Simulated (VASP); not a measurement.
# Rh4CO in VASP: single point with PBEsol

Aim: the single point of Rh4CO with PBEsol.

Program: VASP 6.6.1. These are calculated values, not measurements. Logs are shortened: lines on timing, memory, paths and dates and some standing lists are left out, and cuts for length are marked.

## (1) The cell of the first run

The cell holds a slab with vacuum, 6 atoms: a = 2.673 Å, b = 2.673 Å, c = 25.820 Å, α = 90.00°, β = 90.00°, γ = 90.00°.

## (2) Single point, PBEsol

The input, INCAR:

```
PREC     = Accurate       # precision mode
ENCUT    = 520            # plane-wave cutoff, eV
EDIFF    = 1E-7           # SCF threshold, eV
ISMEAR   = 0              # smearing method
SIGMA    = 0.1            # smearing width, eV
LREAL    = False          # projectors in reciprocal space
LASPH    = True           # aspherical terms in the spheres
NELM     = 100            # most SCF steps
ALGO     = Normal         # electronic algorithm
ISIF     = 2              # what is computed and relaxed
LWAVE    = False          # write WAVECAR
LCHARG   = True           # write CHGCAR
LDIPOL   = True         
IDIPOL   = 3            
DIPOL    = 0.5 0.5 0.503
GGA      = PS             # functional
LELF     = True           # ELF
LVHAR    = True         
LVACPOTAV= True         
NBANDS   = 44             # bands
```

The input, KPOINTS:

```
regular mesh
0
Gamma
  11 11 1
```

The input, POSCAR:

```
Rh4CO
1.0
    2.6728587967      0.0000000000      0.0000000000
    0.0000000000      2.6728587967      0.0000000000
    0.0000000000      0.0000000000     25.8199897408
Rh C O
4 1 1
Direct
    0.5000000000      0.5000000000      0.3292022996
    0.0000000000      0.0000000000      0.4024012668
    0.5000000000      0.5000000000      0.4746019843
    0.0000000000      0.0000000000      0.5505956442
    0.0000000000      0.5000000000      0.6086926945
    0.0000000000      0.5000000000      0.6536584531
```

Potentials or basis: VASP PAW PBE potentials, release 64 (Rh_pv, C, O).

On the command line:

```bash
cat potpaw_PBE.64/Rh_pv/POTCAR potpaw_PBE.64/C/POTCAR potpaw_PBE.64/O/POTCAR > POTCAR
mpirun -np 1 vasp_std > vasp.out
```

OUTCAR:

```text
PREC = Accurate
   ENCUT = 520
   EDIFF = 1E-7
   ISMEAR = 0
   LREAL = False
   LASPH = True
   NELM = 100
   ISIF = 2
   GGA = PS

 ion  position               nearest neighbor table
   1  0.500  0.500  0.329-   2 2.67   2 2.67   2 2.67   2 2.67
   2  0.000  0.000  0.402-   3 2.65   3 2.65   3 2.65   3 2.65   1 2.67   1 2.67   1 2.67   1 2.67

   3  0.500  0.500  0.475-   2 2.65   2 2.65   2 2.65   2 2.65   4 2.72   4 2.72   4 2.72   4 2.72

   4  0.000  0.000  0.551-   5 2.01   5 2.01   3 2.72   3 2.72   3 2.72   3 2.72
   5  0.000  0.500  0.609-   6 1.16   4 2.01   4 2.01
   6  0.000  0.500  0.654-   5 1.16

  LATTYP: Found a simple tetragonal cell.
 ALAT       =     2.6728587967
 C/A-ratio  =     9.6600650108

  Lattice vectors:

 A1 = (   2.6728587967,   0.0000000000,   0.0000000000)
 A2 = (   0.0000000000,   2.6728587967,   0.0000000000)
 A3 = (   0.0000000000,   0.0000000000,  25.8199897408)

Analysis of symmetry for initial positions (statically):
=====================================================================
 Subroutine PRICEL returns:
 Original cell was already a primitive cell.

 Routine SETGRP: Setting up the symmetry group for a
 simple tetragonal supercell.

 Subroutine GETGRP returns: Found  4 space group operations
 (whereof  4 operations were pure point group operations)
 out of a pool of 16 trial point group operations.

The static configuration has the point symmetry C_2v.

Analysis of symmetry for dynamics (positions and initial velocities):
=====================================================================
 Subroutine PRICEL returns:
 Original cell was already a primitive cell.

 Routine SETGRP: Setting up the symmetry group for a
 simple tetragonal supercell.

 Subroutine GETGRP returns: Found  4 space group operations
 (whereof  4 operations were pure point group operations)
 out of a pool of 16 trial point group operations.

The dynamic configuration has the point symmetry C_2v.

 Subroutine INISYM returns: Found  4 space group operations
 (whereof  4 operations are pure point group operations),
 and found     1 'primitive' translations

----------------------------------------------------------------------------------------

                                     Primitive cell

  volume of cell :     184.4625

  direct lattice vectors                    reciprocal lattice vectors
     2.672858797  0.000000000  0.000000000     0.374131249  0.000000000  0.000000000
     0.000000000  2.672858797  0.000000000     0.000000000  0.374131249  0.000000000
     0.000000000  0.000000000 25.819989741     0.000000000  0.000000000  0.038729682

  length of vectors
     2.672858797  2.672858797 25.819989741     0.374131249  0.374131249  0.038729682

  position of ions in fractional coordinates (direct lattice)
     0.500000000  0.500000000  0.329202300
     0.000000000  0.000000000  0.402401267
     0.500000000  0.500000000  0.474601984
     0.000000000  0.000000000  0.550595644
     0.000000000  0.500000000  0.608692695
     0.000000000  0.500000000  0.653658453

  ion indices of the primitive-cell ions
   primitive index   ion index
                 1           1
                 2           2
                 3           3
                 4           4
                 5           5
                 6           6

----------------------------------------------------------------------------------------

 KPOINTS: regular mesh

Automatic generation of k-mesh.
 Grid dimensions read from file:
 generate k-points for:   11   11    1

 Generating k-lattice:

  Cartesian coordinates                     Fractional coordinates (reciprocal lattice)
     0.034011932  0.000000000  0.000000000     0.090909091  0.000000000  0.000000000
     0.000000000  0.034011932  0.000000000     0.000000000  0.090909091  0.000000000
     0.000000000  0.000000000  0.038729682     0.000000000  0.000000000  1.000000000

  Length of vectors
     0.034011932  0.034011932  0.038729682

  Shift w.r.t. Gamma in fractional coordinates (k-lattice)
     0.000000000  0.000000000  0.000000000

 Subroutine IBZKPT returns following result:
 ===========================================

 Found     36 irreducible k-points:

 Following reciprocal coordinates:
            Coordinates               Weight
  0.000000  0.000000  0.000000      1.000000
  0.090909  0.000000  0.000000      2.000000
  0.000000  0.090909  0.000000      2.000000
  0.181818  0.000000  0.000000      2.000000
  0.000000  0.181818  0.000000      2.000000
  0.272727  0.000000  0.000000      2.000000
[... 16 lines left out ...]
 -0.181818  0.272727  0.000000      4.000000
  0.363636  0.181818  0.000000      4.000000
 [... further k-points ...]
   k-points           NKPTS =     36   k-points in BZ     NKDIM =     36   number of bands    NBANDS=     44
   number of dos      NEDOS =    301   number of ions     NIONS =      6
   total plane-waves  NPLWV =  76800
   dimension x,y,z NGX =    20 NGY =   20 NGZ =  192
   dimension x,y,z NGXF=    40 NGYF=   40 NGZF=  384
   ions per type =               4   1   1
   NGX,Y,Z   is equivalent  to a cutoff of  12.44, 12.44, 12.36 a.u.
   NGXF,Y,Z  is equivalent  to a cutoff of  24.88, 24.88, 24.72 a.u.
 SYSTEM =  unknown system
   PREC   = accura    normal or accurate (medium, high low for compatibility)
   ISTART =      0    job   : 0-new  1-cont  2-samecut
   ICHARG =      2    charge: 1-file 2-atom 10-const
   ISPIN  =      1    spin polarized calculation?
   LNONCOLLINEAR =      F non collinear calculations
   LSORBIT =      F    spin-orbit coupling
   LASPH  =      T    aspherical Exc in radial PAW
   ENCUT  =  520.0 eV  38.22 Ry    6.18 a.u.   4.97  4.97 48.01*2*pi/ulx,y,z
   NELM   =    100;   NELMIN=  2; NELMDL= -5     # of ELM steps
   EDIFF  = 0.1E-06   stopping-criterion for ELM
   LREAL  =      F    real-space projection
   EDIFFG = 0.1E-05   stopping-criterion for IOM
   NSW    =      0    number of steps for IOM
   IBRION =     -1    ionic relax: 0-MD 1-quasi-New 2-CG
   NFREE  =      0    steps in history (QN), initial steepest desc. (CG)
   ISIF   =      2    stress and relaxation
   ISYM   =      2    0-nonsym 1-usesym 2-fastsym
   POTIM  = 0.5000    time-step for ionic-motion
   TEBEG  =    0.0;   TEEND  =   0.0 temperature during run
   PSTRESS=    0.0 pullay stress
   NELECT =      70.0000    total number of electrons
   NUPDOWN=      -1.0000    fix difference up-down
   EMIN   =  10.00;   EMAX   =-10.00  energy-range for DOS
   EFERMI =   0.00;   METHOD = LEGACY
   ISMEAR =     0;   SIGMA  =   0.10  broadening in eV -4-tet -1-fermi 0-gaus
   EFERMI_NEDOS =   21; number of points for ismear=-14 and -15
   IALGO  =     38    algorithm
   IMIX   =      4    mixing-type and parameters
     AMIX     =   0.40;   BMIX     =  1.00
     AMIX_MAG =   1.60;   BMIX_MAG =  1.00
  volume/ion in A,a.u.               =      30.74       207.47
  Fermi-wavevector in a.u.,A,eV,Ry     =   1.185236  2.239771 19.113250  1.404784
  Thomas-Fermi vector in A             =   2.321434
   LORBIT       =      0    0 simple, 1 ext, 2 COOP (PROOUT), +10 PAW based schemes
   GGA     = PS    functional components
   LHFCALC =     F    Hartree Fock is set to
   AEXX    =    0.0000 exact exchange contribution
   IVDW    =     0    specifies the selected vdW correction
   LEPSILON=     F    determine dielectric tensor
   LRPA    =     F    only Hartree local field effects (RPA)
 non-spin polarized calculation
 Gauss-broadening in eV      SIGMA  =   0.10
  energy-cutoff  :      520.00
  volume of cell :      184.46
 maximum number of plane-waves:      5001
   NGX =  9   NGY =  9   NGZ = 97

 dipolmoment           0.000000      0.000000     -0.002213 electrons x Angstroem

 number of electron      69.9999979 magnetization

 dipolmoment           0.000000      0.000000      0.084656 electrons x Angstroem

 Free energy of the ion-electron system (eV)
  ---------------------------------------------------
  ext. energy  EPLUGINS =         0.00000000
  ---------------------------------------------------
  free energy    TOTEN  =       -47.25740363 eV

  energy without entropy =      -47.23275255  energy(sigma->0) =      -47.24507809

 E-fermi :  -0.0201     XC(G=0):  -5.8546

 val. band max:       -0.0220013628   @ k =   0.3636   0.3636   0.0000
 cond. band min:      -0.0140035985   @ k =   0.0909   0.0000   0.0000
 fundamental gap:      0.0079977643
 Fermi energy:        -0.0200982286

 k-point     1 :       0.0000    0.0000    0.0000
  band No.  band energies     occupation
      1     -46.9832      2.00000
      2     -46.7285      2.00000
      3     -46.6319      2.00000
      4     -46.6290      2.00000
      5     -46.4647      2.00000
      6     -46.4600      2.00000
[... 36 lines left out ...]
     43       5.2497      0.00000
     44       5.9714      0.00000

 k-point     2 :       0.0909    0.0000    0.0000
  band No.  band energies     occupation
      1     -46.9739      2.00000
      2     -46.7495      2.00000
      3     -46.6482      2.00000
      4     -46.6263      2.00000
      5     -46.4915      2.00000
      6     -46.4611      2.00000
[... 36 lines left out ...]
     43       5.3933      0.00000
     44       6.0137      0.00000

 k-point     3 :       0.0000    0.0909    0.0000
  band No.  band energies     occupation
      1     -46.9741      2.00000
      2     -46.7474      2.00000
      3     -46.6529      2.00000
      4     -46.6232      2.00000
      5     -46.5180      2.00000
      6     -46.4405      2.00000
[... 976 lines left out ...]
     43       6.3494      0.00000
     44       7.6797      0.00000

 k-point    24 :       0.3636    0.1818    0.0000
  band No.  band energies     occupation
      1     -46.9968      2.00000
      2     -46.9493      2.00000
      3     -46.7434      2.00000
      4     -46.7263      2.00000
      5     -46.6167      2.00000
      6     -46.5715      2.00000
[... 36 lines left out ...]
     43       7.1077      0.00000
     44       7.5639      0.00000

 [... further k-points ...]

------------------------ aborting loop because EDIFF is reached ----------------------------------------

  FORCE on cell =-STRESS in cart. coord.  units (eV):
  Direction    XX          YY          ZZ          XY          YZ          ZX
  --------------------------------------------------------------------------------------
  -------------------------------------------------------------------------------------
  Total        0.2670101     -1.5410137     -0.1848107      0.0000000      0.0000000      0.0000000
  in kB        2.3191574    -13.3847106     -1.6052015      0.0000000      0.0000000      0.0000000
  external PRESSURE =      -4.2235849 kB  Pullay stress =       0.0000000 kB

 VOLUME and BASIS-vectors are now :
 -----------------------------------------------------------------------------
  energy-cutoff  :      520.00
  volume of cell :      184.46
      direct lattice vectors                 reciprocal lattice vectors
     2.672858797  0.000000000  0.000000000     0.374131249  0.000000000  0.000000000
     0.000000000  2.672858797  0.000000000     0.000000000  0.374131249  0.000000000
     0.000000000  0.000000000 25.819989741     0.000000000  0.000000000  0.038729682

 POSITION                                       TOTAL-FORCE (eV/Angst)
 -----------------------------------------------------------------------------------
      1.33643      1.33643      8.50000         0.000000      0.000000      0.577853
      0.00000      0.00000     10.39000         0.000000      0.000000     -0.577432
      1.33643      1.33643     12.25422         0.000000      0.000000     -0.001380
      0.00000      0.00000     14.21637         0.000000      0.000000      0.002608
      0.00000      1.33643     15.71644         0.000000      0.000000     -0.857105
      0.00000      1.33643     16.87745         0.000000      0.000000      0.855456
 -----------------------------------------------------------------------------------
    total drift:                               -0.000000      0.000000     -0.000329

  FREE ENERGIE OF THE ION-ELECTRON SYSTEM (eV)
  ---------------------------------------------------
  free  energy   TOTEN  =       -47.2574036323 eV

  energy  without entropy=      -47.2327525484  energy(sigma->0) =      -47.24507809

 vacuum level on the upper side and lower side of the slab         7.267         5.123
```

Run time: 4.4 min. Hardware: 1 thread of Intel Xeon 6975P-C (Granite Rapids), shared host; peak memory 0.41 GiB.

What came out:

```yaml
Free_energy: -47.2574 eV
Largest_force: 0.857 eV/Å
Band_gap_on_the_k_mesh: zero (bands 35 and 36 overlap by 1.58 eV)
```

Forces on the atoms (eV/Å):
```
Rh   0.000  0.000  0.578
Rh   0.000  0.000 -0.577
Rh   0.000  0.000 -0.001
Rh   0.000  0.000  0.003
C    0.000  0.000 -0.857
O    0.000  0.000  0.855
```

Levels at points of the mesh, in eV from the Fermi level:
| k point | band 31 | band 32 | band 33 | band 34 | band 35 | band 36 | band 37 | band 38 | band 39 | band 40 |
| --- | --- | --- | --- | --- | --- | --- | --- | --- | --- | --- |
| (0.00, 0.00, 0.00) | -1.26 | -0.78 | -0.69 | -0.46 | -0.41 | -0.21 | 0.28 | 0.60 | 0.64 | 0.66 |

Caveat: the PAW data sets were made with another functional, which shifts forces and pressure a little.
